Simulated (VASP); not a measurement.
# InRh (Pm-3m) in VASP: relaxation of cell and atoms with r2SCAN

Aim: the relaxation of cell and atoms of InRh with r2SCAN.

Program: VASP 6.6.1. These are calculated values, not measurements. Logs are shortened: lines on timing, memory, paths and dates and some standing lists are left out, and cuts for length are marked.

### 1 The cell of the first run

Symmetry: Pm-3m, No. 221, cubic system. Conventional cell: a = 3.196 Å, b = 3.196 Å, c = 3.196 Å, α = 90.00°, β = 90.00°, γ = 90.00°. Within 3.6 Å of In (site symmetry m-3m) lie 8 Rh at 2.77 Å and 6 In at 3.20 Å. Within 3.6 Å of Rh (site symmetry m-3m) lie 8 In at 2.77 Å and 6 Rh at 3.20 Å.

### 2 Relaxation of cell and atoms, r2SCAN

POSCAR reads:

```
InRh
1.0
    3.1960000000      0.0000000000      0.0000000000
    0.0000000000      3.1960000000      0.0000000000
    0.0000000000      0.0000000000      3.1960000000
In Rh
1 1
Direct
    0.5000000000      0.5000000000      0.5000000000
    0.0000000000      0.0000000000      0.0000000000
```

INCAR.step1 reads:

```
PREC = Accurate
ENCUT = 600
ISMEAR = 0
SIGMA = 0.1
LREAL = False
LASPH = True
NELM = 100
GGA = PE
ALGO = Normal
EDIFF = 1E-4
LWAVE = True
LCHARG = False
```

INCAR.step2 reads:

```
PREC = Accurate
ENCUT = 600
EDIFF = 1E-7
ISMEAR = 0
SIGMA = 0.1
LREAL = False
LASPH = True
NELM = 100
ALGO = Normal
ISIF = 3
LWAVE = False
LCHARG = False
METAGGA = R2SCAN
LMIXTAU = True
IBRION = 2
NSW = 100
EDIFFG = -0.005
ISTART = 1
```

KPOINTS reads:

```
Automatic mesh
0
Gamma
  14 14 14
```

Potentials or basis: VASP PAW PBE potentials, release 64 (In_d, Rh_pv).

Started as:

```
$ cat potpaw_PBE.64/In_d/POTCAR potpaw_PBE.64/Rh_pv/POTCAR > POTCAR
$ cp INCAR.step1 INCAR
$ mpirun -np 1 vasp_std > vasp.out
$ cp INCAR.step2 INCAR
$ mpirun -np 1 vasp_std > vasp.out
```

OUTCAR:

```text
PREC = Accurate
   ENCUT = 600
   EDIFF = 1E-7
   ISMEAR = 0
   LREAL = False
   LASPH = True
   NELM = 100
   ISIF = 3
   METAGGA = R2SCAN
   IBRION = 2
   NSW = 100
   EDIFFG = -0.005
   ISTART = 1

 ion  position               nearest neighbor table
   1  0.500  0.500  0.500-   2 2.77   2 2.77   2 2.77   2 2.77   2 2.77   2 2.77   2 2.77   2 2.77

   2  0.000  0.000  0.000-   1 2.77   1 2.77   1 2.77   1 2.77   1 2.77   1 2.77   1 2.77   1 2.77

  LATTYP: Found a simple cubic cell.
 ALAT       =     3.1960000000

  Lattice vectors:

 A1 = (   3.1960000000,   0.0000000000,   0.0000000000)
 A2 = (   0.0000000000,   3.1960000000,   0.0000000000)
 A3 = (   0.0000000000,   0.0000000000,   3.1960000000)

Analysis of symmetry for initial positions (statically):
=====================================================================
 Subroutine PRICEL returns:
 Original cell was already a primitive cell.

 Routine SETGRP: Setting up the symmetry group for a
 simple cubic supercell.

 Subroutine GETGRP returns: Found 48 space group operations
 (whereof 48 operations were pure point group operations)
 out of a pool of 48 trial point group operations.

The static configuration has the point symmetry O_h .

Analysis of symmetry for dynamics (positions and initial velocities):
=====================================================================
 Subroutine PRICEL returns:
 Original cell was already a primitive cell.

 Routine SETGRP: Setting up the symmetry group for a
 simple cubic supercell.

 Subroutine GETGRP returns: Found 48 space group operations
 (whereof 48 operations were pure point group operations)
 out of a pool of 48 trial point group operations.

The dynamic configuration has the point symmetry O_h .

 Subroutine INISYM returns: Found 48 space group operations
 (whereof 48 operations are pure point group operations),
 and found     1 'primitive' translations

----------------------------------------------------------------------------------------

                                     Primitive cell

  volume of cell :      32.6453

  direct lattice vectors                    reciprocal lattice vectors
     3.196000000  0.000000000  0.000000000     0.312891114  0.000000000  0.000000000
     0.000000000  3.196000000  0.000000000     0.000000000  0.312891114  0.000000000
     0.000000000  0.000000000  3.196000000     0.000000000  0.000000000  0.312891114

  length of vectors
     3.196000000  3.196000000  3.196000000     0.312891114  0.312891114  0.312891114

  position of ions in fractional coordinates (direct lattice)
     0.500000000  0.500000000  0.500000000
     0.000000000  0.000000000  0.000000000

  ion indices of the primitive-cell ions
   primitive index   ion index
                 1           1
                 2           2

----------------------------------------------------------------------------------------

 KPOINTS: Automatic mesh

Automatic generation of k-mesh.
 Grid dimensions read from file:
 generate k-points for:   14   14   14

 Generating k-lattice:

  Cartesian coordinates                     Fractional coordinates (reciprocal lattice)
     0.022349365  0.000000000  0.000000000     0.071428571  0.000000000  0.000000000
     0.000000000  0.022349365  0.000000000     0.000000000  0.071428571  0.000000000
     0.000000000  0.000000000  0.022349365     0.000000000  0.000000000  0.071428571

  Length of vectors
     0.022349365  0.022349365  0.022349365

  Shift w.r.t. Gamma in fractional coordinates (k-lattice)
     0.000000000  0.000000000  0.000000000

 Subroutine IBZKPT returns following result:
 ===========================================

 Found    120 irreducible k-points:

 Following reciprocal coordinates:
            Coordinates               Weight
  0.000000  0.000000  0.000000      1.000000
  0.071429  0.000000  0.000000      6.000000
  0.142857  0.000000  0.000000      6.000000
  0.214286  0.000000  0.000000      6.000000
  0.285714  0.000000  0.000000      6.000000
  0.357143  0.000000  0.000000      6.000000
[... 16 lines left out ...]
  0.285714  0.214286  0.000000     24.000000
  0.357143  0.214286  0.000000     24.000000
 [... further k-points ...]
   k-points           NKPTS =    120   k-points in BZ     NKDIM =    120   number of bands    NBANDS=     18
   number of dos      NEDOS =    301   number of ions     NIONS =      2
   total plane-waves  NPLWV =  21952
   dimension x,y,z NGX =    28 NGY =   28 NGZ =   28
   dimension x,y,z NGXF=    56 NGYF=   56 NGZF=   56
   ions per type =               1   1
   NGX,Y,Z   is equivalent  to a cutoff of  14.56, 14.56, 14.56 a.u.
   NGXF,Y,Z  is equivalent  to a cutoff of  29.13, 29.13, 29.13 a.u.
 SYSTEM =  unknown system
   PREC   = accura    normal or accurate (medium, high low for compatibility)
   ISTART =      1    job   : 0-new  1-cont  2-samecut
   ICHARG =      0    charge: 1-file 2-atom 10-const
   ISPIN  =      1    spin polarized calculation?
   LNONCOLLINEAR =      F non collinear calculations
   LSORBIT =      F    spin-orbit coupling
   LASPH  =      T    aspherical Exc in radial PAW
   ENCUT  =  600.0 eV  44.10 Ry    6.64 a.u.   6.38  6.38  6.38*2*pi/ulx,y,z
   NELM   =    100;   NELMIN=  2; NELMDL=  0     # of ELM steps
   EDIFF  = 0.1E-06   stopping-criterion for ELM
   LREAL  =      F    real-space projection
   EDIFFG = -.5E-02   stopping-criterion for IOM
   NSW    =    100    number of steps for IOM
   IBRION =      2    ionic relax: 0-MD 1-quasi-New 2-CG
   NFREE  =      1    steps in history (QN), initial steepest desc. (CG)
   ISIF   =      3    stress and relaxation
   ISYM   =      2    0-nonsym 1-usesym 2-fastsym
   POTIM  = 0.5000    time-step for ionic-motion
   TEBEG  =    0.0;   TEEND  =   0.0 temperature during run
   PSTRESS=    0.0 pullay stress
   NELECT =      28.0000    total number of electrons
   NUPDOWN=      -1.0000    fix difference up-down
   EMIN   =  10.00;   EMAX   =-10.00  energy-range for DOS
   EFERMI =   0.00;   METHOD = LEGACY
   ISMEAR =     0;   SIGMA  =   0.10  broadening in eV -4-tet -1-fermi 0-gaus
   EFERMI_NEDOS =   21; number of points for ismear=-14 and -15
   IALGO  =     38    algorithm
   IMIX   =      4    mixing-type and parameters
     AMIX     =   0.40;   BMIX     =  1.00
     AMIX_MAG =   1.60;   BMIX_MAG =  1.00
  volume/ion in A,a.u.               =      16.32       110.15
  Fermi-wavevector in a.u.,A,eV,Ry     =   1.555443  2.939361 32.917971  2.419403
  Thomas-Fermi vector in A             =   2.659383
   LORBIT       =      0    0 simple, 1 ext, 2 COOP (PROOUT), +10 PAW based schemes
   METAGGA = R2SCAN    functional components
   LHFCALC =     F    Hartree Fock is set to
   AEXX    =    0.0000 exact exchange contribution
   IVDW    =     0    specifies the selected vdW correction
   LEPSILON=     F    determine dielectric tensor
   LRPA    =     F    only Hartree local field effects (RPA)
 conjugate gradient relaxation of ions
 non-spin polarized calculation
 Gauss-broadening in eV      SIGMA  =   0.10
  energy-cutoff  :      600.00
  volume of cell :       32.65
 maximum number of plane-waves:      1108
 NGX is ok and might be reduce to    28
   NGX = 13   NGY = 13   NGZ = 13

--------------------------------------- Ionic step        1  -------------------------------------------

 number of electron      27.9999997 magnetization

 Free energy of the ion-electron system (eV)
  ---------------------------------------------------
  ext. energy  EPLUGINS =         0.00000000
  ---------------------------------------------------
  free energy    TOTEN  =       -47.71958083 eV

  energy without entropy =      -47.71418248  energy(sigma->0) =      -47.71688165

------------------------ aborting loop because EDIFF is reached ----------------------------------------

  FORCE on cell =-STRESS in cart. coord.  units (eV):
  Direction    XX          YY          ZZ          XY          YZ          ZX
  --------------------------------------------------------------------------------------
  -------------------------------------------------------------------------------------
  Total        0.4534104      0.4534104      0.4534104      0.0000000      0.0000000      0.0000000
  in kB       22.2526527     22.2526527     22.2526527      0.0000000      0.0000000      0.0000000
  external PRESSURE =      22.2526527 kB  Pullay stress =       0.0000000 kB
[... 57 lines left out ...]
  energy  without entropy=      -47.7097329383  energy(sigma->0) =      -47.71257814

--------------------------------------- Ionic step        3  -------------------------------------------

 number of electron      28.0000000 magnetization

 Free energy of the ion-electron system (eV)
  ---------------------------------------------------
  ext. energy  EPLUGINS =         0.00000000
  ---------------------------------------------------
  free energy    TOTEN  =       -47.72240390 eV

  energy without entropy =      -47.71689480  energy(sigma->0) =      -47.71964935

 E-fermi :  11.3497     XC(G=0): -13.8044

 val. band max:       11.3462517840   @ k =   0.5000   0.2143   0.0000
 cond. band min:      11.3735753611   @ k =   0.5000   0.1429   0.0000
 fundamental gap:      0.0273235771
 Fermi energy:        11.3496545231

 k-point     1 :       0.0000    0.0000    0.0000
  band No.  band energies     occupation
      1     -36.2332      2.00000
      2     -36.2332      2.00000
      3     -36.2332      2.00000
      4      -4.2501      2.00000
      5      -4.2501      2.00000
      6      -3.7462      2.00000
[... 10 lines left out ...]
     17      16.2175      0.00000
     18      22.8808      0.00000
[... 466 lines left out ...]
      2     -36.2557      2.00000
      3     -36.2268      2.00000
      4      -4.0951      2.00000
      5      -3.9621      2.00000
      6      -3.8648      2.00000
[... 10 lines left out ...]
     17      20.5297      0.00000
     18      20.8226      0.00000

 [... further k-points ...]
[... 5 lines left out ...]
  --------------------------------------------------------------------------------------
  -------------------------------------------------------------------------------------
  Total        0.0021145      0.0021145      0.0021145      0.0000000      0.0000000     -0.0000000
  in kB        0.1024767      0.1024767      0.1024767      0.0000000      0.0000000     -0.0000000
  external PRESSURE =       0.1024767 kB  Pullay stress =       0.0000000 kB
[... 17 lines left out ...]
  FREE ENERGIE OF THE ION-ELECTRON SYSTEM (eV)
  ---------------------------------------------------
  free  energy   TOTEN  =       -47.7224039042 eV

  energy  without entropy=      -47.7168948021  energy(sigma->0) =      -47.71964935

 reached required accuracy - stopping structural energy minimisation
```

It took 8.5 min on 1 thread of Intel Xeon Platinum 8488C (Sapphire Rapids), shared host; peak memory 0.23 GiB.

Results:

```yaml
Free_energy: -47.7224 eV
Relaxed_volume: 16.53 Å³/atom
Relaxed_cell: a = 3.209 Å, b = 3.209 Å, c = 3.209 Å, α = 90.00°, β = 90.00°, γ = 90.00°
Space_group_after_relaxing_to_0.05_Å: Pm-3m (No. 221)
Energy_gained_by_relaxing: 1.4 meV/atom
Ionic_steps: 3
Pressure_after_relaxing: 0.0 GPa
Band_gap_on_the_k_mesh: zero (band 14 reaches 12.84 eV, above the bottom of band 15 at 10.79 eV)
```

The path:
```tsv
step	energy change (eV)	largest force (eV/Å)	pressure (GPa)	volume (Å³)
1	0.0000	0.0000	2.23	32.65
2	0.0042	0.0000	-3.25	33.73
3	-0.0028	0.0000	0.01	33.06
```

Final structure:
```xyz
2
Lattice="3.2094 0.0000 0.0000 0.0000 3.2094 0.0000 0.0000 0.0000 3.2094" Properties=species:S:1:pos:R:3 pbc="T T T"
In    1.6047    1.6047    1.6047
Rh    0.0000    0.0000    0.0000
```

Levels at points of the mesh, in eV from the Fermi level:
```
           k point  band 12  band 13  band 14  band 15  band 16  band 17
(0.00, 0.00, 0.00)    -1.36    -1.36    -1.36     4.87     4.87     4.87
(0.50, 0.00, 0.00)    -2.77    -2.77    -1.47     0.03    10.38    11.25
(0.50, 0.50, 0.00)    -2.42    -1.95    -1.95    -0.56     3.04     3.74
(0.50, 0.50, 0.50)    -0.50    -0.50     0.58     4.37     4.37     4.37
```

Caveat: the PAW data sets were made with another functional, which shifts forces and pressure a little; spin-orbit coupling is left out, which moves the levels of the heavy elements.
